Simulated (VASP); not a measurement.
**BeSe: lattice, stiffness and zone-centre modes**

What lattice, stiffness and vibrations does BeSe have at one level of theory? The starting structure is a measured crystal structure from the Crystallography Open Database. All runs use LDA.

Program: VASP 6.6.1. Level of theory: Kohn-Sham DFT with plane waves and PAW; LDA. Results are calculated unless marked as measured.

The database entry behind the starting cell differs from later determinations by our own check (about 1.3 % short), so it need not match the best structure at ambient conditions.

### 1. The starting structure

It takes space group F-43m (No. 216, cubic). Conventional cell: a = 5.070 Å, b = 5.070 Å, c = 5.070 Å, α = 90.00°, β = 90.00°, γ = 90.00°. Nearest to Se lie 4 Be at 2.20 Å. Be has 4 Se at 2.20 Å nearest. Farther neighbours and most contacts between anions are not listed.

Coordinates:

```xyz
2
Lattice="0.0000 2.5350 2.5350 2.5350 0.0000 2.5350 2.5350 2.5350 0.0000" Properties=species:S:1:pos:R:3 pbc="T T T"
Se    3.8025    3.8025    3.8025
Be    0.0000    0.0000    0.0000
```

### 2. Relaxation

This run starts from the cell of an earlier relaxation, which isn't shown; the restart sets up the plane waves anew.

The input, INCAR:

```
SYSTEM = BeSe
PREC = Accurate
ENCUT = 500
EDIFF = 1E-07
NELM = 100
ISMEAR = 0
SIGMA = 0.03
LREAL = .FALSE.
ALGO = Normal
GGA = CA
NBANDS = 10
LORBIT = 11
LWAVE = .FALSE.
LCHARG = .FALSE.
KPAR = 4
IBRION = 2
NSW = 50
ISIF = 3
EDIFFG = -0.002
```

The input, POSCAR:

```
BeSe
1.0
    0.0000000000      2.5438107367      2.5438107367
    2.5438107367      0.0000000000      2.5438107367
    2.5438107367      2.5438107367      0.0000000000
Se Be
1 1
Direct
    0.7500000000      0.7500000000      0.7500000000
    0.0000000000      0.0000000000      0.0000000000
```

The input, KPOINTS:

```
Automatic mesh
0
Gamma
8 8 8
0 0 0
```

Potentials, in the order of the species: Se and Be (LDA family, release 64).

The run is started by

```
$ mpirun -np 4 vasp_std
```

The log of the run:

```text
[banner, memory and clock lines left out]
running    4 mpi-ranks, on    1 nodes
 distrk:  each k-point on    1 cores,    4 groups
 distr:  one band on    1 cores,    1 groups

 POSCAR found type information on POSCAR SeBe
 POSCAR found :  2 types and       2 ions
 LDA part: xc-table for (Slater(with rela. corr.)+CA(PZ))
 , standard interpolation
 POSCAR, INCAR and KPOINTS ok, starting setup
 FFT: planning ... GRIDC
 FFT: planning ... GRID_SOFT
 FFT: planning ... GRID
 WAVECAR not read
 entering main loop
       N       E                     dE             d eps       ncg     rms          rms(c)
DAV:   1     0.175692326454E+02    0.17569E+02   -0.36433E+03   580   0.656E+02
DAV:   2    -0.924739438735E+01   -0.26817E+02   -0.26034E+02   820   0.103E+02
DAV:   3    -0.102100819119E+02   -0.96269E+00   -0.96122E+00   690   0.214E+01
DAV:   4    -0.102139740253E+02   -0.38921E-02   -0.38919E-02   754   0.149E+00
DAV:   5    -0.102139826963E+02   -0.86710E-05   -0.86708E-05   678   0.643E-02    0.367E+00
DAV:   6    -0.100707110524E+02    0.14327E+00   -0.79555E-02   656   0.140E+00    0.221E+00
DAV:   7    -0.100099809308E+02    0.60730E-01   -0.13003E-01   656   0.181E+00    0.253E-01
DAV:   8    -0.100101074134E+02   -0.12648E-03   -0.26346E-03   670   0.342E-01    0.203E-02
DAV:   9    -0.100101093172E+02   -0.19038E-05   -0.26375E-05   722   0.360E-02    0.190E-02
DAV:  10    -0.100101102566E+02   -0.93943E-06   -0.36644E-06   702   0.926E-03    0.319E-03
DAV:  11    -0.100101104151E+02   -0.15851E-06   -0.76721E-07   664   0.414E-03    0.330E-03
DAV:  12    -0.100101103929E+02    0.22224E-07   -0.56323E-08   402   0.145E-03
   1 F= -.10010110E+02 E0= -.10010110E+02  d E =-.100101E+02
 curvature:   0.00 expect dE= 0.000E+00 dE for cont linesearch  0.000E+00
 trial: gam= 0.00000 g(F)=  0.174E-48 g(S)=  0.357E-07 ort = 0.000E+00 (trialstep = 0.100E+01)
 search vector abs. value=  0.358E-07
 reached required accuracy - stopping structural energy minimisation
```

The job ended after 2.8 s (4 MPI ranks of AMD EPYC 7R43, shared host; peak memory 0.43 GiB; 9.2 s of CPU time).

The logs omit lines about the potential files and the build; timing stands in the text.

OUTCAR, selected parts (step 2):

```text
ion  position               nearest neighbor table
   1  0.750  0.750  0.750-   2 2.20   2 2.20   2 2.20   2 2.20
   2  0.000  0.000  0.000-   1 2.20   1 2.20   1 2.20   1 2.20

  LATTYP: Found a face centered cubic cell.
 ALAT       =     5.0876214734

 Subroutine GETGRP returns: Found 24 space group operations
 (whereof 24 operations were pure point group operations)

The static configuration has the point symmetry T_d .

 Found     29 irreducible k-points:

   k-points           NKPTS =     29   k-points in BZ     NKDIM =     29   number of bands    NBANDS=     10

   dimension x,y,z NGX =    28 NGY =   28 NGZ =   28
   dimension x,y,z NGXF=    56 NGYF=   56 NGZF=   56

   ENCUT  =  500.0 eV  36.75 Ry    6.06 a.u.   6.56  6.56  6.56*2*pi/ulx,y,z

   NELECT =       8.0000    total number of electrons

 k-points in reciprocal lattice and weights: Automatic mesh
   0.00000000  0.00000000  0.00000000       0.002
   0.12500000  0.00000000  0.00000000       0.016
   0.25000000  0.00000000  0.00000000       0.016
   0.37500000  0.00000000  0.00000000       0.016
   0.50000000  0.00000000  0.00000000       0.008
   0.12500000  0.12500000  0.00000000       0.012
   0.25000000  0.12500000  0.00000000       0.047
   0.37500000  0.12500000  0.00000000       0.047
   0.50000000  0.12500000  0.00000000       0.047
[...]
-0.37500000  0.50000000  0.12500000       0.023
  -0.25000000  0.50000000  0.25000000       0.012

 average (electrostatic) potential at core
       1 -59.8864       2 -32.7952

 E-fermi :   3.8564

 k-point     1 :       0.0000    0.0000    0.0000
  band No.  band energies     occupation
      1     -10.3885      2.00000
      2       3.6426      2.00000
      3       3.6426      2.00000
      4       3.6426      2.00000
      5       8.0806      0.00000
      6       8.5772      0.00000
      7       8.5772      0.00000
      8       8.5772      0.00000
      9      15.6759      0.00000
    ...

 k-point     2 :       0.1250    0.0000    0.0000
  band No.  band energies     occupation
      1     -10.2277      2.00000
      2       2.2743      2.00000
      3       3.4179      2.00000
      4       3.4179      2.00000
      5       8.1972      0.00000
      6       8.9422      0.00000
      7       8.9422      0.00000
      8       9.8625      0.00000
      9      15.2692      0.00000
    ...

 k-point     3 :       0.2500    0.0000    0.0000
  band No.  band energies     occupation
      1      -9.7885      2.00000
      2       0.1038      2.00000
      3       2.9814      2.00000
      4       2.9814      2.00000
      5       8.1293      0.00000
      6       9.5020      0.00000
      7       9.5020      0.00000
      8      12.0713      0.00000
      9      14.9322      0.00000
    ...

  Total       -0.0007019     -0.0007019     -0.0007019     -0.0000000     -0.0000000      0.0000000
  in kB       -0.0341599     -0.0341599     -0.0341599     -0.0000000     -0.0000000      0.0000000
  external PRESSURE =      -0.0341599 kB  Pullay stress =       0.0000000 kB

  energy-cutoff  :      500.00
  volume of cell :       32.92
      direct lattice vectors                 reciprocal lattice vectors
     0.000000000  2.543810737  2.543810737    -0.196555503  0.196555503  0.196555503
     2.543810737  0.000000000  2.543810737     0.196555503 -0.196555503  0.196555503
     2.543810737  2.543810737  0.000000000     0.196555503  0.196555503 -0.196555503

 POSITION                                       TOTAL-FORCE (eV/Angst)
 -----------------------------------------------------------------------------------
      3.81572      3.81572      3.81572        -0.000000      0.000000     -0.000000
      0.00000      0.00000      0.00000         0.000000     -0.000000      0.000000
 -----------------------------------------------------------------------------------
    total drift:                                0.000000      0.000000      0.000000

  FREE ENERGIE OF THE ION-ELECTRON SYSTEM (eV)
  ---------------------------------------------------
  free  energy   TOTEN  =       -10.0101103929 eV

  energy  without entropy=      -10.0101103929  energy(sigma->0) =      -10.01011039

 reached required accuracy - stopping structural energy minimisation

 total charge
# of ion       s       p       d       tot
------------------------------------------
    1        1.428   2.541   0.034   4.002
    2        0.383   0.639   0.000   1.022
--------------------------------------------------
tot          1.811   3.180   0.034   5.024

[... 3 further parts left out ...]
```

CONTCAR:

```
BeSe
   1.00000000000000
     0.0000000000000000    2.5438107366999998    2.5438107366999998
     2.5438107366999998    0.0000000000000000    2.5438107366999998
     2.5438107366999998    2.5438107366999998    0.0000000000000000
  Se              Be
     1     1
Direct
     0.7500000000000000    0.7500000000000000    0.7500000000000000
     0.0000000000000000    0.0000000000000000    0.0000000000000000
```

The run keeps the 24 symmetry operations of its start, so it cannot find a distortion of lower symmetry.

The relaxed cell holds 16.461 Å³ an atom, with a = 5.088 Å (+0.3 % against the database cell). Pressures at 0.985 and 1.015 times this volume, from two more relaxations that aren't shown, give a bulk modulus of 84.4 GPa.

### 3. Elastic constants

The input, INCAR:

```
SYSTEM = BeSe
PREC = Accurate
ENCUT = 700
EDIFF = 1E-08
NELM = 100
ISMEAR = 0
SIGMA = 0.03
LREAL = .FALSE.
ALGO = Normal
GGA = CA
NBANDS = 10
LORBIT = 11
LWAVE = .FALSE.
LCHARG = .FALSE.
KPAR = 4
IBRION = 6
NFREE = 2
POTIM = 0.015
ISIF = 3
NSW = 1
```

POSCAR is that of step 2.

The input, KPOINTS:

```
Automatic mesh
0
Gamma
10 10 10
0 0 0
```

The run is started by

```
$ mpirun -np 4 vasp_std
```

The log of the run:

```text
[... set-up lines as in an earlier step ...]
 entering main loop
       N       E                     dE             d eps       ncg     rms          rms(c)
DAV:   1     0.254122622963E+02    0.25412E+02   -0.44572E+03   940   0.873E+02
DAV:   2    -0.873787057757E+01   -0.34150E+02   -0.32435E+02  1210   0.123E+02
DAV:   3    -0.102079023425E+02   -0.14700E+01   -0.14675E+01  1210   0.282E+01
DAV:   4    -0.102145806482E+02   -0.66783E-02   -0.66777E-02  1170   0.195E+00
[...]
DAV:  11    -0.100107656316E+02   -0.15387E-06   -0.79100E-07  1106   0.429E-03    0.336E-03
DAV:  12    -0.100107656093E+02    0.22324E-07   -0.58686E-08  1116   0.148E-03    0.346E-04
DAV:  13    -0.100107656103E+02   -0.10562E-08   -0.94725E-09   642   0.495E-04
   1 F= -.10010766E+02 E0= -.10010766E+02  d E =-.594056E-12
[... from here on, the cycles between the ionic steps are left out ...]
   2 F= -.10007574E+02 E0= -.10007574E+02  d E =-.192944E-24
   3 F= -.10007574E+02 E0= -.10007574E+02  d E =-.491813E-13
   4 F= -.10007574E+02 E0= -.10007574E+02  d E =-.193826E-24
   5 F= -.10007574E+02 E0= -.10007574E+02  d E =-.491859E-13
   6 F= -.10007574E+02 E0= -.10007574E+02  d E =-.193826E-24
   7 F= -.10007574E+02 E0= -.10007574E+02  d E =-.491100E-13
   8 F= -.10008791E+02 E0= -.10008791E+02  d E =-.171972E-24
   9 F= -.10008791E+02 E0= -.10008791E+02  d E =-.173045E-24
  10 F= -.10008791E+02 E0= -.10008791E+02  d E =-.173367E-24
  11 F= -.10008791E+02 E0= -.10008791E+02  d E =-.173098E-24
  12 F= -.10008791E+02 E0= -.10008791E+02  d E =-.173382E-24
  13 F= -.10008791E+02 E0= -.10008791E+02  d E =-.173040E-24
  14 F= -.10009860E+02 E0= -.10009860E+02  d E =-.211967E-21
  15 F= -.10009860E+02 E0= -.10009860E+02  d E =-.211736E-21
  16 F= -.10009859E+02 E0= -.10009859E+02  d E =-.211134E-21
  17 F= -.10009859E+02 E0= -.10009859E+02  d E =-.843677E-21
 Finite differences progress:
  Degree of freedom:   8/  8
  Displacement:        2/  2
  Total:              16/ 16
```

Run time: 2.6 min. Hardware: 4 MPI ranks; peak memory 1.4 GiB.

From OUTCAR (step 3):

```text
  Total       -0.0016784      0.0000402      0.0000402      0.0000000      0.0747744      0.0000000
  in kB       -0.0816791      0.0019563      0.0019563      0.0000000      3.6389779      0.0000000
  external PRESSURE =      -0.0259222 kB  Pullay stress =       0.0000000 kB

 POSITION                                       TOTAL-FORCE (eV/Angst)
 -----------------------------------------------------------------------------------
      3.81572      3.81572      3.81572        -0.120861      0.000000      0.000000
     -0.01500      0.00000      0.00000         0.120861     -0.000000     -0.000000
 -----------------------------------------------------------------------------------
    total drift:                                0.000050     -0.000000     -0.000000

  FREE ENERGIE OF THE ION-ELECTRON SYSTEM (eV)
  ---------------------------------------------------
  free  energy   TOTEN  =       -10.0098591392 eV

  energy  without entropy=      -10.0098591392  energy(sigma->0) =      -10.00985914

[... 3 further parts left out ...]
[key lines of the parts left out:]
E-fermi :   3.8765
```

The last energy, forces and stress in OUTCAR belong to the last displaced cell, not to that of POSCAR.

The elastic tensor has C11 = 138.0, C12 = 56.8, C44 = 70.5 GPa; its Hill averages are a bulk modulus of 83.9 and a shear modulus of 56.5 GPa.

### 4. Modes of the relaxed cell

The input, INCAR:

```
SYSTEM = BeSe
PREC = Accurate
ENCUT = 500
EDIFF = 1E-08
NELM = 100
ISMEAR = 0
SIGMA = 0.03
LREAL = .FALSE.
ALGO = Normal
GGA = CA
NBANDS = 10
LORBIT = 11
LWAVE = .FALSE.
LCHARG = .FALSE.
KPAR = 4
IBRION = 8
LEPSILON = .TRUE.
LPEAD = .TRUE.
ISIF = 2
```

POSCAR is that of step 3.

The input, KPOINTS:

```
Automatic mesh
0
Gamma
14 14 14
0 0 0
```

The run is started by

```
$ mpirun -np 4 vasp_std
```

The log of the run:

```text
[... set-up lines as in an earlier step ...]
 entering main loop
       N       E                     dE             d eps       ncg     rms          rms(c)
DAV:   1     0.201326021785E+02    0.20133E+02   -0.36566E+03  2080   0.656E+02
DAV:   2    -0.915139331259E+01   -0.29284E+02   -0.28243E+02  2928   0.105E+02
DAV:   3    -0.102098222464E+02   -0.10584E+01   -0.10572E+01  2498   0.220E+01
DAV:   4    -0.102143056507E+02   -0.44834E-02   -0.44831E-02  2656   0.162E+00
[...]
DAV:  11    -0.100105434623E+02   -0.16310E-06   -0.78411E-07  2370   0.420E-03    0.342E-03
DAV:  12    -0.100105434387E+02    0.23660E-07   -0.60535E-08  2424   0.149E-03    0.358E-04
DAV:  13    -0.100105434397E+02   -0.98754E-09   -0.93778E-09  1384   0.491E-04
   1 F= -.10010543E+02 E0= -.10010543E+02  d E =-.147333E-11
 Linear response reoptimize wavefunctions to high precision
DAV:   1    -0.100105434394E+02    0.29013E-09   -0.11666E-09  1696   0.191E-04
DAV:   2    -0.100105434394E+02   -0.19440E-10   -0.35296E-11  1270   0.445E-05
 Linear response to external field (no local field effect), progress :
[...]
RMM:  11    -0.799683240301E-01   -0.72937E-08   -0.59088E-08 14612   0.302E-05    0.579E-07
 first order change of Fermi-energy   0.13907E-03
 force on displaced ion       1 direction 1 :  -8.055   0.000   0.000
 Born effective charge ion    1 direction 1 :  -1.483   0.000   0.000
 Linear response progress:
  Degree of freedom:   2/  2
       N       E                     dE             d eps       ncg     rms          rms(c)
RMM:   1    -0.101355935955E-01   -0.10136E-01   -0.87359E-03 20335   0.588E-01
RMM:   2    -0.871570704419E-02    0.14199E-02   -0.30531E-04 13673   0.131E-01    0.645E-02
RMM:   3    -0.870249531889E-02    0.13212E-04   -0.12586E-05 14424   0.345E-02    0.356E-02
RMM:   4    -0.878210861041E-02   -0.79613E-04   -0.32936E-05 13992   0.388E-02    0.329E-03
[...]
RMM:   9    -0.878046361885E-02    0.25656E-07    0.64919E-08 15468   0.228E-05    0.288E-06
RMM:  10    -0.878043411084E-02    0.29508E-07    0.81421E-08 14211   0.102E-05    0.894E-07
RMM:  11    -0.878044364681E-02   -0.95360E-08    0.86785E-08 10678   0.893E-06    0.815E-08
 first order change of Fermi-energy   0.92115E-05
 force on displaced ion       2 direction 1 :  -8.059   0.000   0.000
 Born effective charge ion    2 direction 1 :   1.482   0.000   0.000
 Born effective charges drift removed
 Linear response finished
```

Run time: 2.9 min. Hardware: 4 MPI ranks; peak memory 2.2 GiB; 12 min of CPU time.

Parts of OUTCAR (step 4):

```text
  Total       -0.0021441     -0.0021441     -0.0021441     -0.0000000     -0.0000000      0.0000000
  in kB       -0.1043425     -0.1043425     -0.1043425     -0.0000000     -0.0000000      0.0000000
  external PRESSURE =      -0.1043425 kB  Pullay stress =       0.0000000 kB

 POSITION                                       TOTAL-FORCE (eV/Angst)
 -----------------------------------------------------------------------------------
      3.81572      3.81572      3.81572         0.000000      0.000000      0.000000
      0.00000      0.00000      0.00000        -0.000000     -0.000000     -0.000000
 -----------------------------------------------------------------------------------
    total drift:                                0.000000      0.000000      0.000000

 MACROSCOPIC STATIC DIELECTRIC TENSOR (including local field effects in DFT)
 ------------------------------------------------------
           6.114864    -0.000000     0.000000
           0.000000     6.114864    -0.000000
           0.000000    -0.000000     6.114864
 ------------------------------------------------------

 MACROSCOPIC STATIC DIELECTRIC TENSOR IONIC CONTRIBUTION
 ------------------------------------------------------
           1.500112     0.000000    -0.000000
           0.000000     1.500112     0.000000
          -0.000000     0.000000     1.500112
 ------------------------------------------------------

[... 1 part as in an earlier step ...]

[... 1 further part left out ...]
```

The zone-centre modes at 16.461 Å³ an atom are T2 520.5 cm⁻¹.

(Continued in part 2 of 2.)

[Lines on the potential files, build, host, timing and source positions are cut from VASP's logs without a mark.]

[Logs are printed without paths, hosts, clocks, repeated set-up lines and the standing remarks that a program may print on its own settings, such as how far it seeks lower states.]

[Hosts, paths, dates, database ids (printed as entryN), source tags and the programs' standing remarks are cut or masked in the printed files.]
